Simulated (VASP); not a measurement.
# LuPO4 (I4_1/amd) in VASP: single point with PBEsol

Aim: the single point of LuPO4 with PBEsol.

Everything below comes from runs of VASP 6.6.1. Logs are shortened: lines on timing, memory, paths and dates and some standing lists are left out, and cuts for length are marked.

## Step 1: The cell of the first run

Symmetry: I4_1/amd, No. 141, tetragonal system. The conventional cell has a = 6.790 Å, b = 6.790 Å, c = 5.956 Å, α = 90.00°, β = 90.00°, γ = 90.00°. Lu (site symmetry -4m2) has 8 O at 2.25 to 2.36 Å and 2 P at 2.98 Å within 3.0 Å. P (site symmetry -4m2) has 4 O at 1.53 Å within 2.0 Å. Within 2.0 Å of O (site symmetry m) lie 1 P at 1.53 Å.

## Step 2: Single point, PBEsol

Contents of INCAR:

```
ALGO = Normal
EDIFF = 1E-6
ENCUT = 520
GGA = PS
ISIF = 2
ISMEAR = 0
LASPH = True
LCHARG = False
LREAL = False
LWAVE = False
NBANDS = 66
NELM = 100
PREC = Accurate
SIGMA = 0.1
```

Contents of KPOINTS:

```
k-points
0
Gamma
  4 4 4
```

Contents of POSCAR:

```
LuPO4
1.0
   -3.3947500000      3.3947500000      2.9780000000
    3.3947500000     -3.3947500000      2.9780000000
    3.3947500000      3.3947500000     -2.9780000000
Lu P O
2 2 8
Direct
    0.7500000000      0.2500000000      0.5000000000
    0.0000000000      0.0000000000      0.0000000000
    0.5000000000      0.5000000000      0.0000000000
    0.2500000000      0.7500000000      0.5000000000
    0.5190000000      0.3413000000      0.1777000000
    0.0913000000      0.4136000000      0.3223000000
    0.1636000000      0.3413000000      0.8223000000
    0.0913000000      0.7690000000      0.6777000000
    0.2310000000      0.9087000000      0.3223000000
    0.6587000000      0.4810000000      0.8223000000
    0.5864000000      0.9087000000      0.6777000000
    0.6587000000      0.8364000000      0.1777000000
```

Potentials or basis: VASP PAW PBE potentials, release 64 (Lu, P, O).

Started as:

```
$ cat potpaw_PBE.64/Lu/POTCAR potpaw_PBE.64/P/POTCAR potpaw_PBE.64/O/POTCAR > POTCAR
$ mpirun -np 1 vasp_std > vasp.out
```

OUTCAR:

```text
EDIFF = 1E-6
   ENCUT = 520
   GGA = PS
   ISIF = 2
   ISMEAR = 0
   LASPH = True
   LREAL = False
   NELM = 100
   PREC = Accurate

 ion  position               nearest neighbor table
   1  0.750  0.250  0.500-   5 2.25  10 2.25   7 2.25  12 2.25   8 2.36   9 2.36   6 2.36  11 2.36
                             4 2.98   4 2.98   2 3.71   2 3.71   2 3.71   2 3.71
   2  0.000  0.000  0.000-   8 2.25   9 2.25   6 2.25  11 2.25   5 2.36  10 2.36  12 2.36   7 2.36
                             3 2.98   3 2.98   1 3.71   1 3.71   1 3.71   1 3.71
   3  0.500  0.500  0.000-   7 1.53  12 1.53  10 1.53   5 1.53   2 2.98   2 2.98
   4  0.250  0.750  0.500-   6 1.53  11 1.53   9 1.53   8 1.53   1 2.98   1 2.98
   5  0.519  0.341  0.178-   3 1.53   1 2.25   2 2.36
   6  0.091  0.414  0.322-   4 1.53   2 2.25   1 2.36
   7  0.164  0.341  0.822-   3 1.53   1 2.25   2 2.36
   8  0.091  0.769  0.678-   4 1.53   2 2.25   1 2.36
   9  0.231  0.909  0.322-   4 1.53   2 2.25   1 2.36
  10  0.659  0.481  0.822-   3 1.53   1 2.25   2 2.36
  11  0.586  0.909  0.678-   4 1.53   2 2.25   1 2.36
  12  0.659  0.836  0.178-   3 1.53   1 2.25   2 2.36

  LATTYP: Found a body centered tetragonal cell.
 ALAT       =     6.7895000000
 C/A-ratio  =     0.8772369099

  Lattice vectors:

 A1 = (  -3.3947500000,   3.3947500000,   2.9780000000)
 A2 = (   3.3947500000,  -3.3947500000,   2.9780000000)
 A3 = (   3.3947500000,   3.3947500000,  -2.9780000000)

Analysis of symmetry for initial positions (statically):
=====================================================================
 Subroutine PRICEL returns:
 Original cell was already a primitive cell.

 Routine SETGRP: Setting up the symmetry group for a
 body centered tetragonal supercell.

 Subroutine GETGRP returns: Found 16 space group operations
 (whereof  8 operations were pure point group operations)
 out of a pool of 16 trial point group operations.

The static configuration has the point symmetry D_2d.
 The point group associated with its full space group is D_4h.

Analysis of symmetry for dynamics (positions and initial velocities):
=====================================================================
 Subroutine PRICEL returns:
 Original cell was already a primitive cell.

 Routine SETGRP: Setting up the symmetry group for a
 body centered tetragonal supercell.

[... 121 lines left out ...]
   POTIM  = 0.5000    time-step for ionic-motion
   TEBEG  =    0.0;   TEEND  =   0.0 temperature during run
   PSTRESS=    0.0 pullay stress
   NELECT =     108.0000    total number of electrons
   NUPDOWN=      -1.0000    fix difference up-down
   EMIN   =  10.00;   EMAX   =-10.00  energy-range for DOS
   EFERMI =   0.00;   METHOD = LEGACY
   ISMEAR =     0;   SIGMA  =   0.10  broadening in eV -4-tet -1-fermi 0-gaus
   EFERMI_NEDOS =   21; number of points for ismear=-14 and -15
   IALGO  =     38    algorithm
   IMIX   =      4    mixing-type and parameters
     AMIX     =   0.40;   BMIX     =  1.00
     AMIX_MAG =   1.60;   BMIX_MAG =  1.00
  volume/ion in A,a.u.               =      11.44        77.20
  Fermi-wavevector in a.u.,A,eV,Ry     =   1.511295  2.855934 31.075889  2.284013
  Thomas-Fermi vector in A             =   2.621371
   LORBIT       =      0    0 simple, 1 ext, 2 COOP (PROOUT), +10 PAW based schemes
   GGA     = PS    functional components
   LHFCALC =     F    Hartree Fock is set to
   AEXX    =    0.0000 exact exchange contribution
   IVDW    =     0    specifies the selected vdW correction
   LEPSILON=     F    determine dielectric tensor
   LRPA    =     F    only Hartree local field effects (RPA)
 non-spin polarized calculation
 Gauss-broadening in eV      SIGMA  =   0.10
  energy-cutoff  :      520.00
  volume of cell :      137.28
 maximum number of plane-waves:      3723
   NGX = 21   NGY = 21   NGZ = 21

 number of electron     107.9999978 magnetization

 Free energy of the ion-electron system (eV)
  ---------------------------------------------------
  ext. energy  EPLUGINS =         0.00000000
  ---------------------------------------------------
  free energy    TOTEN  =       -99.70985108 eV

  energy without entropy =      -99.70985108  energy(sigma->0) =      -99.70985108

 E-fermi :   2.5935     XC(G=0): -11.2564

 val. band max:        1.9758613014   @ k =   0.0000   0.0000   0.0000
 cond. band min:       8.0038116976   @ k =   0.0000   0.0000   0.0000
 fundamental gap:      6.0279503962
 Fermi energy:         2.5935066721

 k-point     1 :       0.0000    0.0000    0.0000
  band No.  band energies     occupation
      1     -51.2907      2.00000
      2     -51.2810      2.00000
      3     -22.2722      2.00000
      4     -22.2722      2.00000
      5     -22.2350      2.00000
      6     -22.1625      2.00000
[... 886 lines left out ...]
     65      11.7992      0.00000
     66      11.8004      0.00000

------------------------ aborting loop because EDIFF is reached ----------------------------------------

  FORCE on cell =-STRESS in cart. coord.  units (eV):
  Direction    XX          YY          ZZ          XY          YZ          ZX
  --------------------------------------------------------------------------------------
  -------------------------------------------------------------------------------------
  Total        1.2642411      1.2642411      2.2808646      0.0000000      0.0000000      0.0000000
  in kB       14.7550341     14.7550341     26.6201080      0.0000000      0.0000000      0.0000000
  external PRESSURE =      18.7100587 kB  Pullay stress =       0.0000000 kB

 VOLUME and BASIS-vectors are now :
 -----------------------------------------------------------------------------
  energy-cutoff  :      520.00
  volume of cell :      137.28
      direct lattice vectors                 reciprocal lattice vectors
    -3.394750000  3.394750000  2.978000000     0.000000000  0.147286251  0.167897918
     3.394750000 -3.394750000  2.978000000     0.147286251  0.000000000  0.167897918
     3.394750000  3.394750000 -2.978000000     0.147286251  0.147286251  0.000000000

 POSITION                                       TOTAL-FORCE (eV/Angst)
 -----------------------------------------------------------------------------------
      0.00000      3.39475      1.48900        -0.000000      0.000000      0.000000
      0.00000      0.00000      0.00000        -0.000000      0.000000      0.000000
      0.00000      0.00000      2.97800        -0.000000      0.000000      0.000000
      3.39475      0.00000      1.48900        -0.000000      0.000000      0.000000
      0.00000      1.20649      2.03278        -0.000000      0.479829     -0.687311
      2.18826     -0.00000      0.54378        -0.479829      0.000000     -0.687311
      3.39475      2.18826     -0.94522         0.000000     -0.479829     -0.687311
      4.60124      0.00000      0.54378         0.479829      0.000000     -0.687311
      3.39475     -1.20649      2.43422        -0.000000     -0.479829      0.687311
      2.18826      3.39475      0.94522        -0.479829      0.000000      0.687311
      3.39475      1.20649      2.43422        -0.000000      0.479829      0.687311
      1.20649      0.00000      3.92322         0.479829      0.000000      0.687311
 -----------------------------------------------------------------------------------
    total drift:                               -0.000000     -0.000000      0.000000

  FREE ENERGIE OF THE ION-ELECTRON SYSTEM (eV)
  ---------------------------------------------------
  free  energy   TOTEN  =       -99.7098510775 eV

  energy  without entropy=      -99.7098510775  energy(sigma->0) =      -99.70985108
```

OSZICAR:

```text
N       E                     dE             d eps       ncg     rms          rms(c)
DAV:   1     0.124603068993E+04    0.12460E+04   -0.45843E+04  2820   0.500E+03
DAV:   2     0.157496872544E+03   -0.10885E+04   -0.10184E+04  2292   0.913E+02
DAV:   3    -0.853440776342E+02   -0.24284E+03   -0.23604E+03  2004   0.248E+02
DAV:   4    -0.108920977357E+03   -0.23577E+02   -0.23355E+02  2276   0.748E+01
DAV:   5    -0.110347392593E+03   -0.14264E+01   -0.14237E+01  2984   0.158E+01    0.353E+01
DAV:   6    -0.994230610869E+02    0.10924E+02   -0.43599E+01  2664   0.468E+01    0.174E+01
DAV:   7    -0.997708598811E+02   -0.34780E+00   -0.63062E+00  2144   0.968E+00    0.713E+00
DAV:   8    -0.997139465615E+02    0.56913E-01   -0.83713E-01  2896   0.172E+01    0.164E+00
DAV:   9    -0.997039639927E+02    0.99826E-02   -0.22778E-01  2960   0.115E+01    0.432E-01
DAV:  10    -0.997093861831E+02   -0.54222E-02   -0.47077E-02  2816   0.128E+00    0.365E-01
DAV:  11    -0.997097847573E+02   -0.39857E-03   -0.61052E-03  2808   0.205E+00    0.124E-01
DAV:  12    -0.997098294512E+02   -0.44694E-04   -0.23831E-03  2624   0.551E-01    0.557E-02
DAV:  13    -0.997098457328E+02   -0.16282E-04   -0.48785E-04  2232   0.128E-01    0.191E-02
DAV:  14    -0.997098483186E+02   -0.25857E-05   -0.33429E-05  2520   0.214E-01    0.161E-02
DAV:  15    -0.997098512892E+02   -0.29706E-05   -0.12537E-05  2456   0.683E-02    0.537E-03
DAV:  16    -0.997098510775E+02    0.21170E-06   -0.64412E-07  1256   0.360E-02
   1 F= -.99709851E+02 E0= -.99709851E+02  d E =-.238525E-19
```

Run time: 1.7 min. Hardware: 1 thread of AMD EPYC 9R45 (Zen 5), shared host; peak memory 0.28 GiB.

Results:

```
Free energy            : -99.7099 eV
Pressure               : 1.9 GPa
Largest force          : 0.838 eV/Å
Band gap on the k mesh : 6.03 eV
```

Forces on the atoms (eV/Å):
```
Lu   0.000  0.000  0.000
Lu   0.000  0.000  0.000
P    0.000  0.000  0.000
P    0.000  0.000  0.000
O    0.000  0.480 -0.687
O   -0.480  0.000 -0.687
O    0.000 -0.480 -0.687
O    0.480  0.000 -0.687
O    0.000 -0.480  0.687
O   -0.480  0.000  0.687
O    0.000  0.480  0.687
O    0.480  0.000  0.687
```

Caveat: the PAW data sets were made with another functional, which shifts forces and pressure a little; spin-orbit coupling is left out, which moves the levels of the heavy elements.
